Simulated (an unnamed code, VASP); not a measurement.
**Cross-check of TaN between VASP and the unnamed code**

Wanted: the spread between two codes on one cell, functional and k mesh. The cell is taken from a series of runs on this material, whose earlier steps may have relaxed, scaled, displaced or heated it; both programs get it as it stands.

Method: plane waves, with VASP 6.6.1 beside it; PBEsol, in the unnamed code.

### Step 1. The structure

Symmetry: R-3m, No. 166, trigonal system. The conventional cell has a = 3.032 Å, b = 3.032 Å, c = 7.808 Å, α = 90.00°, β = 90.00°, γ = 120.00°. Nearest to N lie 6 Ta at 2.18 Å. Ta has 6 N at 2.18 Å nearest. Farther neighbours and most contacts between anions are not listed.

Coordinates:

```
N Ta
1.0
     0.07364    2.21728    2.21728
     2.21728    0.07364    2.21728
     2.21728    2.21728    0.07364
N Ta
1 1
Direct
  0.00000 0.00000 0.00000
  0.50000 0.50000 0.50000
```

### Step 2. VASP: zone-centre phonons, PBEsol

Second derivatives magnify differences that forces hide, and they need a tight electronic threshold.

Lines of VASP's logs that name or quote its potential files are left out.

Contents of INCAR:

```
SYSTEM = TaN
PREC = Accurate
ENCUT = 600
EDIFF = 1E-08
NELM = 120
ISMEAR = 1
SIGMA = 0.2
LREAL = .FALSE.
ALGO = Normal
GGA = PS
NBANDS = 14
LASPH = .TRUE.
LORBIT = 11
LWAVE = .FALSE.
LCHARG = .FALSE.
ISIF = 2
IBRION = 8
GGA_COMPAT = .FALSE.
KPAR = 2
```

Contents of POSCAR:

```
TaN
1.0
    0.0736357925      2.2172816426      2.2172816426
    2.2172816426      0.0736357925      2.2172816426
    2.2172816426      2.2172816426      0.0736357925
N Ta
1 1
Direct
    0.0000000000      0.0000000000      0.0000000000
    0.5000000000      0.5000000000      0.5000000000
```

Contents of KPOINTS:

```
Automatic mesh
0
Gamma
16 16 16
0 0 0
```

PAW data sets: N and Ta_pv (PBE family, release 64).

Launch:

```bash
mpirun -np 2 vasp_std
```

Numbers of over 12 decimals in the logs are rounded to 6 here.

Log:

```text
[banner, memory and clock lines left out]
running    2 mpi-ranks, on    1 nodes
 distrk:  each k-point on    1 cores,    2 groups
 distr:  one band on    1 cores,    1 groups

 POSCAR found type information on POSCAR N Ta
 POSCAR found :  2 types and       2 ions
|                                                                             |
|               ----> ADVICE to this user running VASP <----                  |
|                                                                             |
|     You enforced a specific xc type in the INCAR file but a different       |
|     [... a line on the potential file left out ...]
|     I HOPE YOU KNOW WHAT YOU ARE DOING!                                     |
|                                                                             |

 LDA part: xc-table for (Slater+PW92), standard interpolation
 POSCAR, INCAR and KPOINTS ok, starting setup
 FFT: planning ... GRIDC
 FFT: planning ... GRID_SOFT
 FFT: planning ... GRID
 WAVECAR not read
 entering main loop
       N       E                     dE             d eps       ncg     rms          rms(c)
DAV:   1     0.973828082128E+02    0.97383E+02   -0.97731E+03 11716   0.136E+03
DAV:   2    -0.226123768957E+02   -0.12000E+03   -0.11283E+03 14322   0.344E+02
DAV:   3    -0.259713897029E+02   -0.33590E+01   -0.33188E+01 13532   0.544E+01
DAV:   4    -0.259890416991E+02   -0.17652E-01   -0.17644E-01 13760   0.405E+00
DAV:   5    -0.259891581904E+02   -0.11649E-03   -0.11649E-03 13462   0.301E-01    0.256E+01
DAV:   6    -0.233128275868E+02    0.26763E+01   -0.56718E+00 13944   0.278E+01    0.108E+01
DAV:   7    -0.232342373707E+02    0.78590E-01   -0.38378E-01 14616   0.601E+00    0.731E+00
DAV:   8    -0.232006312950E+02    0.33606E-01   -0.13119E-01 14082   0.336E+00    0.157E+00
DAV:   9    -0.231960698065E+02    0.45615E-02   -0.12882E-02 12990   0.102E+00    0.346E-01
DAV:  10    -0.231959460898E+02    0.12372E-03   -0.52496E-04 15980   0.288E-01    0.124E-01
DAV:  11    -0.231959082011E+02    0.37889E-04   -0.66942E-05 13332   0.883E-02    0.182E-02
DAV:  12    -0.231959081494E+02    0.51631E-07   -0.38621E-06 15234   0.207E-02    0.140E-03
DAV:  13    -0.231959080245E+02    0.12490E-06   -0.14861E-07 12942   0.335E-03    0.674E-04
DAV:  14    -0.231959080069E+02    0.17674E-07   -0.46654E-09 10290   0.932E-04    0.278E-04
DAV:  15    -0.231959080009E+02    0.59463E-08   -0.72029E-10  6870   0.407E-04
   1 F= -.23195908E+02 E0= -.23195838E+02  d E =-.209502E-03
 Linear response reoptimize wavefunctions to high precision
DAV:   1    -0.231959080008E+02    0.89130E-10   -0.67456E-11  8874   0.942E-05
 Linear response DOF=           2
 Linear response progress:
  Degree of freedom:   1/  2
       N       E                     dE             d eps       ncg     rms          rms(c)
RMM:   1    -0.235501724598E+00   -0.23550E+00    0.15295E-01 68748   0.299E+00
RMM:   2    -0.231285776365E+00    0.42159E-02   -0.41263E-03 52292   0.526E-01    0.150E-01
RMM:   3    -0.232173616359E+00   -0.88784E-03   -0.86985E-04 47691   0.184E-01    0.762E-02
RMM:   4    -0.233510528313E+00   -0.13369E-02   -0.43206E-04 48686   0.128E-01    0.225E-02
RMM:   5    -0.233610625681E+00   -0.10010E-03   -0.20602E-05 55468   0.356E-02    0.267E-03
RMM:   6    -0.233612187536E+00   -0.15619E-05   -0.19968E-06 55516   0.764E-03    0.988E-04
RMM:   7    -0.233602014561E+00    0.10173E-04   -0.20864E-07 55552   0.226E-03    0.399E-04
RMM:   8    -0.233603722153E+00   -0.17076E-05   -0.32476E-08 59293   0.812E-04    0.113E-04
RMM:   9    -0.233602534571E+00    0.11876E-05   -0.12685E-08 57973   0.299E-04    0.300E-05
RMM:  10    -0.233602336023E+00    0.19855E-06   -0.12397E-08 63611   0.102E-04    0.162E-05
RMM:  11    -0.233602368134E+00   -0.32110E-07   -0.34548E-08 59404   0.397E-05    0.633E-06
RMM:  12    -0.233602400656E+00   -0.32522E-07   -0.42274E-08 60221   0.220E-05    0.323E-06
RMM:  13    -0.233602399116E+00    0.15402E-08   -0.46834E-08 49452   0.162E-05    0.774E-07
 first order change of Fermi-energy  -0.79036E-04
 force on displaced ion       1 direction 1 :  -8.860  -0.430  -0.430
 Linear response progress:
  Degree of freedom:   2/  2
       N       E                     dE             d eps       ncg     rms          rms(c)
RMM:   1    -0.135881133374E+00   -0.13588E+00    0.11465E+01 31957   0.245E+01
RMM:   2    -0.164682498007E+00   -0.28801E-01   -0.26622E-02 48678   0.149E+00    0.112E-01
RMM:   3    -0.163942641549E+00    0.73986E-03   -0.20642E-03 57595   0.296E-01    0.512E-02
RMM:   4    -0.163437397071E+00    0.50524E-03   -0.17925E-04 62299   0.930E-02    0.187E-02
RMM:   5    -0.163233110355E+00    0.20429E-03   -0.17020E-05 62465   0.254E-02    0.490E-03
RMM:   6    -0.163217702731E+00    0.15408E-04   -0.34629E-06 59947   0.874E-03    0.841E-04
RMM:   7    -0.163214412917E+00    0.32898E-05   -0.88142E-07 63056   0.253E-03    0.330E-04
RMM:   8    -0.163216144236E+00   -0.17313E-05    0.77896E-07 66287   0.882E-04    0.851E-05
RMM:   9    -0.163216972653E+00   -0.82842E-06    0.38971E-07 63715   0.333E-04    0.392E-05
RMM:  10    -0.163217443433E+00   -0.47078E-06    0.32735E-07 59820   0.197E-04    0.832E-06
RMM:  11    -0.163217458049E+00   -0.14616E-07    0.24837E-07 68738   0.922E-05    0.594E-06
RMM:  12    -0.163217485262E+00   -0.27214E-07    0.21477E-07 63835   0.487E-05    0.912E-07
RMM:  13    -0.163217485848E+00   -0.58512E-09    0.17537E-07 58152   0.295E-05    0.785E-07
RMM:  14    -0.163217498072E+00   -0.12225E-07    0.13835E-07 54412   0.205E-05    0.376E-07
RMM:  15    -0.163217499112E+00   -0.10392E-08    0.10970E-07 34633   0.147E-05    0.236E-07
RMM:  16    -0.163217501876E+00   -0.27649E-08    0.83314E-08 31376   0.118E-05    0.136E-07
 first order change of Fermi-energy   0.30590E-03
 force on displaced ion       2 direction 1 :  -8.861  -0.430  -0.430
 Linear response finished
```

OUTCAR, selected parts (step 2):

```text
ion  position               nearest neighbor table
   1  0.000  0.000  0.000-   2 2.18   2 2.18   2 2.18   2 2.18   2 2.18   2 2.18
   2  0.500  0.500  0.500-   1 2.18   1 2.18   1 2.18   1 2.18   1 2.18   1 2.18

  LATTYP: Found a trigonal (rhomboedric) cell.
 ALAT       =     3.1365742451
 COS(alpha) =     0.5329160644

 Subroutine GETGRP returns: Found 12 space group operations
 (whereof 12 operations were pure point group operations)

The static configuration has the point symmetry D_3d.

 Found    417 irreducible k-points:

   k-points           NKPTS =    417   k-points in BZ     NKDIM =    417   number of bands    NBANDS=     14

   dimension x,y,z NGX =    28 NGY =   28 NGZ =   28
   dimension x,y,z NGXF=    56 NGYF=   56 NGZF=   56

   ENCUT  =  600.0 eV  44.10 Ry    6.64 a.u.   6.26  6.26  6.26*2*pi/ulx,y,z

   NELECT =      16.0000    total number of electrons

 k-points in reciprocal lattice and weights: Automatic mesh
   0.00000000  0.00000000  0.00000000       0.000
   0.06250000  0.00000000  0.00000000       0.001
   0.12500000  0.00000000  0.00000000       0.001
   0.18750000  0.00000000  0.00000000       0.001
   0.25000000  0.00000000  0.00000000       0.001
   0.31250000  0.00000000  0.00000000       0.001
   0.37500000  0.00000000  0.00000000       0.001
   0.43750000  0.00000000  0.00000000       0.001
   0.50000000  0.00000000  0.00000000       0.001
[...]
-0.43750000  0.50000000  0.43750000       0.001
   0.50000000  0.50000000  0.50000000       0.000

 average (electrostatic) potential at core
       1 -61.0762       2 -34.2562

  Total        0.6537034      0.6537034      0.6537034     -0.2462213     -0.2462213     -0.2462213
  in kB       50.5571008     50.5571008     50.5571008    -19.0426387    -19.0426387    -19.0426387
  external PRESSURE =      50.5571008 kB  Pullay stress =       0.0000000 kB

  energy-cutoff  :      600.00
  volume of cell :       20.72
      direct lattice vectors                 reciprocal lattice vectors
     0.073635793  2.217281643  2.217281643    -0.237057289  0.229437678  0.229437678
     2.217281643  0.073635793  2.217281643     0.229437678 -0.237057289  0.229437678
     2.217281643  2.217281643  0.073635793     0.229437678  0.229437678 -0.237057289

 POSITION                                       TOTAL-FORCE (eV/Angst)
 -----------------------------------------------------------------------------------
      0.00000      0.00000      0.00000        -0.000000      0.000000     -0.000000
      2.25410      2.25410      2.25410         0.000000     -0.000000      0.000000
 -----------------------------------------------------------------------------------
    total drift:                                0.000000      0.000000      0.000000

 Eigenvectors and eigenvalues of the dynamical matrix
 ----------------------------------------------------

   1 f  =   13.520315 THz    84.950647 2PiTHz  450.989177 cm-1    55.915506 meV
             X         Y         Z           dx          dy          dz
      0.000000  0.000000  0.000000     0.556231    0.556231    0.556231
      2.254100  2.254100  2.254100    -0.154727   -0.154727   -0.154727

   2 f  =   12.591445 THz    79.114381 2PiTHz  420.005390 cm-1    52.074008 meV
             X         Y         Z           dx          dy          dz
      0.000000  0.000000  0.000000     0.681240   -0.681240   -0.000000
      2.254100  2.254100  2.254100    -0.189504    0.189504   -0.000000

   3 f  =   12.591445 THz    79.114381 2PiTHz  420.005390 cm-1    52.074008 meV
             X         Y         Z           dx          dy          dz
      0.000000  0.000000  0.000000     0.393314    0.393314   -0.786628
      2.254100  2.254100  2.254100    -0.109410   -0.109410    0.218821

   4 f/i=    0.000070 THz     0.000442 2PiTHz    0.002344 cm-1     0.000291 meV
             X         Y         Z           dx          dy          dz
      0.000000  0.000000  0.000000    -0.154727   -0.154728   -0.154727
      2.254100  2.254100  2.254100    -0.556230   -0.556233   -0.556230

   5 f/i=    0.000122 THz     0.000766 2PiTHz    0.004065 cm-1     0.000504 meV
             X         Y         Z           dx          dy          dz
      0.000000  0.000000  0.000000     0.115670   -0.218699    0.103030
      2.254100  2.254100  2.254100     0.415815   -0.786190    0.370378

   6 f/i=    0.000122 THz     0.000766 2PiTHz    0.004065 cm-1     0.000504 meV
             X         Y         Z           dx          dy          dz
      0.000000  0.000000  0.000000     0.185750    0.007298   -0.193048
      2.254100  2.254100  2.254100     0.667745    0.026233   -0.693978

 ELASTIC MODULI CONTR FROM IONIC RELAXATION (kBar)
 Direction    XX          YY          ZZ          XY          YZ          ZX
 --------------------------------------------------------------------------------
 XX           0.0000      0.0000      0.0000      0.0000      0.0000      0.0000
 YY           0.0000      0.0000      0.0000      0.0000      0.0000      0.0000
 ZZ           0.0000      0.0000      0.0000      0.0000      0.0000      0.0000
 XY           0.0000      0.0000      0.0000      0.0000      0.0000      0.0000
 YZ           0.0000      0.0000      0.0000      0.0000      0.0000      0.0000
 ZX           0.0000      0.0000      0.0000      0.0000      0.0000      0.0000
 --------------------------------------------------------------------------------
```

Energies printed during the response cycles are not total energies of the cell.

### Step 3. The unnamed code: zone-centre phonons, PBEsol

The unnamed code runs on its PAW soft_1 files.

The same cell, functional, mesh and smearing now go to the unnamed code, which takes its cutoff from its data sets.

Contents of input.yaml:

```yaml
crystal:
  lattice:
    - [0.0736357925, 2.2172816426, 2.2172816426]
    - [2.2172816426, 0.0736357925, 2.2172816426]
    - [2.2172816426, 2.2172816426, 0.0736357925]
  atoms:
    - { symbol: "N", position: [0.0, 0.0, 0.0] }
    - { symbol: Ta, position: [0.5, 0.5, 0.5] }
kpoints:
  mp_grid: { grid: [16, 16, 16] }
hamiltonian:
  xc: pbesol
  pseudopotentials: { kind: paw, paw: { folder: soft_1 }, xc_functional: pbe }
scf:
  occupations: { method: methfessel_paxton, width: 0.2 }
output:
  eigenvalues: true
phonons:
  method: dfpt
```

Launch:

```bash
dft run input.yaml --threads 4 --pin off --max-ram 10240MiB --backend cpu --events-out ev --progress --plain --runs-dir out
```

Log:

```text
Engine: dft, x86_64-unknown-linux-gnu
Pseudopotentials: kind: paw
Pseudopotential: N, paw, valence charge 5, recommended cutoff 420 eV (normal), soft_1/N.paw
Pseudopotential: Ta, paw, valence charge 13, recommended cutoff 420 eV (normal), soft_1/Ta.paw
Functional definition: PBEsol
  exchange = pbesol_x
  correlation = pbesol_c
Crystal: 2 atoms, lattice volume = 20.716 Å³
Basis set: ecut = 420 eV, 399 PW (Γ), exchange–correlation on 48×48×48 points (8 copies of the dense FFT grid, shifted against one another)
Bands: 13, of which v1, the nominal top of the filled ones, is band 9 counted from 1 (8 counted from 0)
Symmetry: 12 space group operations
k-points: 1098 of 4096 (irreducible under 2 space group operations, time reversal used)
Non-local potential: N, projectors of the file, l = 0: 2, l = 1: 2, l = 2: 1
Non-local potential: Ta, projectors of the file, l = 0: 3, l = 1: 2, l = 2: 2, l = 3: 1
PAW form: soft (Blöchl's): semilocal exchange-correlation on the pseudo side does not see the compensation charge
PAW frozen core: N, regenerated for the run's functional, and the local potential with it (the file was generated under x = pbe(κ = 0.804, μ = 0.219515), c = pbe(β = 0.066725))
PAW frozen core: Ta, regenerated for the run's functional, and the local potential with it (the file was generated under x = pbe(κ = 0.804, μ = 0.219515), c = pbe(β = 0.066725))
PAW one-centre angular grid: N, 110 points (default); XC on 64 Gauss nodes
PAW one-centre angular grid: Ta, 590 points (default); XC on 64 Gauss nodes
Initial density: superposition of atomic densities (chi_scale 0.1, normalization cell, long waves kept (reshape's long-wave potential 0.00 eV rms))
Initial wavefunctions: pseudopotential atomic-orbital guess
Functional: x = pbesol(κ = 0.804, μ = 0.123457), c = pbesol(β = 0.046)
SCF iter   1: F=—  HF=-10188.062245 eV  |F-HF|=—  |Δ(HF+E_count)|=         —  Δρ=4.94e-2  dr2=4.97e-1  ethr=3.10e-3  ⟨swp⟩=5.0  Hψ=152130  notcnv=0
automatic band count: the SCF goes on with 17 bands, as 13 were too few: the levels above may hold too much charge
preconditioner: auto → none  [metal: Δε(μ)=0.002 eV  Ē_g=16.132 eV  σ=0.200 eV  W_gap=0.01  n_scr=8 (ndim 8)  ℏωp=25.8 eV  f_vac=0.000  D(μ)=0.71/eV (n_scr^D=2)  sad-step TF]
SCF iter   2: F=—  HF=-10188.031477 eV  |F-HF|=—  |Δ(HF+E_count)|=   3.08e-2  S|Δr|=    0.00e0  Δρ=3.51e-2  dr2=2.87e-1  ethr=2.76e-3  ⟨swp⟩=1.0  Hψ=27450  notcnv=0
SCF iter   3: F=—  HF=-10187.965999 eV  |F-HF|=—  |Δ(HF+E_count)|=   6.55e-2  S|Δr|=    0.00e0  Δρ=3.03e-3  dr2=4.47e-4  ethr=1.59e-3  ⟨swp⟩=2.5  Hψ=24940  notcnv=0
SCF iter   4: F=—  HF=-10187.966296 eV  |F-HF|=—  |Δ(HF+E_count)|=   2.97e-4  S|Δr|=    0.00e0  Δρ=5.98e-4  dr2=8.69e-5  ethr=2.48e-6  ⟨swp⟩=2.7  Hψ=34189  notcnv=0  defer=1469
SCF iter   5: F=—  HF=-10187.966278 eV  |F-HF|=—  |Δ(HF+E_count)|=   1.73e-5  S|Δr|=    0.00e0  Δρ=6.96e-5  dr2=9.29e-7  ethr=4.83e-7  ⟨swp⟩=2.3  Hψ=21001  notcnv=0  defer=1469
SCF iter   6: F=—  HF=-10187.966278 eV  |F-HF|=—  |Δ(HF+E_count)|=   3.86e-7  S|Δr|=    0.00e0  Δρ=1.28e-5  dr2=8.57e-9  ethr=5.16e-9  ⟨swp⟩=2.3  Hψ=23620  notcnv=0  defer=1671
SCF iter   7: F=—  HF=-10187.966278 eV  |F-HF|=—  |Δ(HF+E_count)|=   4.10e-9  S|Δr|=    0.00e0  Δρ=1.23e-6  dr2=8.31e-11  ethr=4.76e-11  ⟨swp⟩=2.3  Hψ=25620  notcnv=0  defer=1671
SCF iter   8: F=-10187.966278 eV  HF=-10187.966278 eV  |F-HF|=0.00e0  |Δ(HF+E_count)|=  4.37e-11  S|Δr|=    0.00e0  Δρ=8.23e-8  dr2=1.18e-12  ethr=1.00e-12  ⟨swp⟩=9.4  Hψ=84454  notcnv=0
SCF 1 converged in 8 iterations: F = -10187.966278 eV  dr2 = 1.18e-12
  greatest PAW one-centre occupation: 0.999 electrons in one spin orbital (limit 2), on the Ta atom at site 1 (counted from 0), in its partial waves of l = 0
DFPT response loops at Γ: preconditioner auto → Kerker (q_TF=auto, 2.665 Å⁻¹) (partly filled bands, converged f_vac=0.000); β = 1.00, the filter's whole step (`scf.mixing.beta` (0.50) is not read by the response loops under this deck's `scf.mixing.preconditioner`; to damp them name `kerker` or `kerker_dos`, under which they read `scf.mixing.beta`, and type it under 1.00, their step now; both keys bind the ground state too); Broyden in place of MSR1
SCF converged after 8 iterations
Stability not checked: this state was not tested for a lower state beside it, because cold or Methfessel-Paxton smearing, or corrected tetrahedra, fill the levels in a way that the test cannot read (fill_not_monotonic; see scf.lower_state_search)
Free energy (F): -10187.966278 eV
Harris-Foulkes:  -10187.966278 eV  (|F-HF|=0.00e0)
Internal energy: -10187.966170 eV  (E = F + TS)
E sigma→0 (E₀):  -10187.966251 eV
Entropy (-TS):   -0.000108 eV (-0.054 meV/atom)
Fermi energy:    21.998904 eV
--- Per-component energies (eV) ---
  E_band       = -38.628274
  E_kinetic    = 526.519004
  E_local      = -552.586904  (includes V_loc(G=0)·N_el)
  E_nonlocal   = 26.567507
  E_hartree    = 198.670961
  E_xc         = -379.658183
  E_vxc        = -311.074258  (∫ρ·V_xc dr)
  E_paw        = -8304.806199  (= ΣΔE_a)
  E_vpaw       = -125.396422  (= ΣTr[D̂ρ^β])
  E_aug_tail   = 0.000905  (compensation charges beyond the density's cutoff)
  E_ewald      = -1702.915073
  E_core_change = 0.241812  (= ΣΔE_core)
  E_smearing   = -0.000108  (= −TS)
  E_closure    = 0.000000  (closes the sum)
  Σ components = -10187.966278   (vs F -10187.966278, Δ=0.00e0)
--- Band table (eV; the first three rows and the last of 1098) ---
  k-point 0: bands = [... 5 lower, 17.9561, 18.2659, 18.2659, 19.2646, 20.0843, 20.0843, 22.1230, 22.1230, ... 4 higher]
  k-point 1: bands = [... 5 lower, 17.5722, 17.7599, 17.9251, 19.4641, 20.2283, 20.2645, 22.5363, 22.5434, ... 4 higher]
  k-point 2: bands = [... 5 lower, 16.6695, 16.8449, 17.2082, 19.8786, 20.5376, 20.6032, 23.5394, 23.5439, ... 4 higher]
  k-point 1097: bands = [... 5 lower, 11.3835, 14.5921, 14.5921, 23.7483, 23.7483, 23.8394, 26.0722, 29.5568, ... 4 higher]
--- Phonons (Γ-DFPT): 2 representative perturbations + reference, on 1098 of 4096 k-points (Σ response iterations 6) ---
  k mesh reduced under 2 symmetry operations, with k and −k counted as one. Each operation leaves every solved perturbation unchanged. A smaller set is not used because it would not reduce the number of displacements times k-points to solve
  ASR residual: 7.164e-5 → 0.000e0 eV/Å²; symmetrization residual: 8.822e-7 eV/Å²
  ASR residual per site (eV/Å²): 1.92e-5 7.16e-5
  Γ frequencies (cm⁻¹): 0.00 0.00 0.00 418.63 418.63 449.84
  non-analytic LO–TO correction: not included (Born effective charges unavailable; polar crystals: no LO–TO splitting at Γ)
```

The job ended after 17 s (4 threads of Intel Xeon Platinum 8488C (Sapphire Rapids), shared host; peak memory 1.3 GiB).

In the SCF lines HF is the Harris–Foulkes energy and dr2 the Hartree energy of the density residual, in eV; the loop may stop once dr2 is under the threshold and the program's other checks hold. Hψ counts applications of the Hamiltonian.

### Step 4. Comparison

Known differences besides the potentials themselves: the data sets hold 18 valence electrons in the unnamed code (on its PAW soft_1 files) and 16 in VASP; the cutoff is 420 eV in the unnamed code and 600 eV in VASP; the unnamed code makes its cores anew for this functional, VASP keeps those of its PBE data sets. Total energies have different zeros and are not compared.

Compared:

```
                  quantity  unnamed  VASP  difference
optical mode 1 to 2 (cm⁻¹)   418.6  420.0     -0.33 %
     optical mode 3 (cm⁻¹)   449.8  451.0     -0.25 %
```

Modes are paired by rising frequency, not by their patterns, so a pair may set unlike modes beside each other; they are those without the splitting of longitudinal modes.

### Step 5. Results

```yaml
r_m_s_difference_of_the_optical_zone_centre_modes_each_program_s_sorted_by_frequency_zone_centre_phonons_pbesol: 1.3 cm⁻¹
```

What this shows: The r.m.s. difference of the optical zone-centre modes, each program's sorted by frequency is 1.3 cm⁻¹ (zone-centre phonons, PBEsol). The data sets hold unlike numbers of valence electrons (18 in the unnamed code and 16 in VASP), so part of the differences may come from the potentials. Such differences can come from data sets, numerical settings and the points named under the comparisons, not from the functional's error against experiment.

[Lines on the potential files, build, host, timing and source positions are cut from VASP's logs without a mark.]

[Logs are printed without paths, hosts, clocks, repeated set-up lines and the standing remarks that a program may print on its own settings, such as how far it seeks lower states.]

[Hosts, paths, dates, database ids (printed as entryN), source tags and the programs' standing remarks are cut or masked in the printed files.]

[VASP runs that did not converge can be left out without a line of their own.]
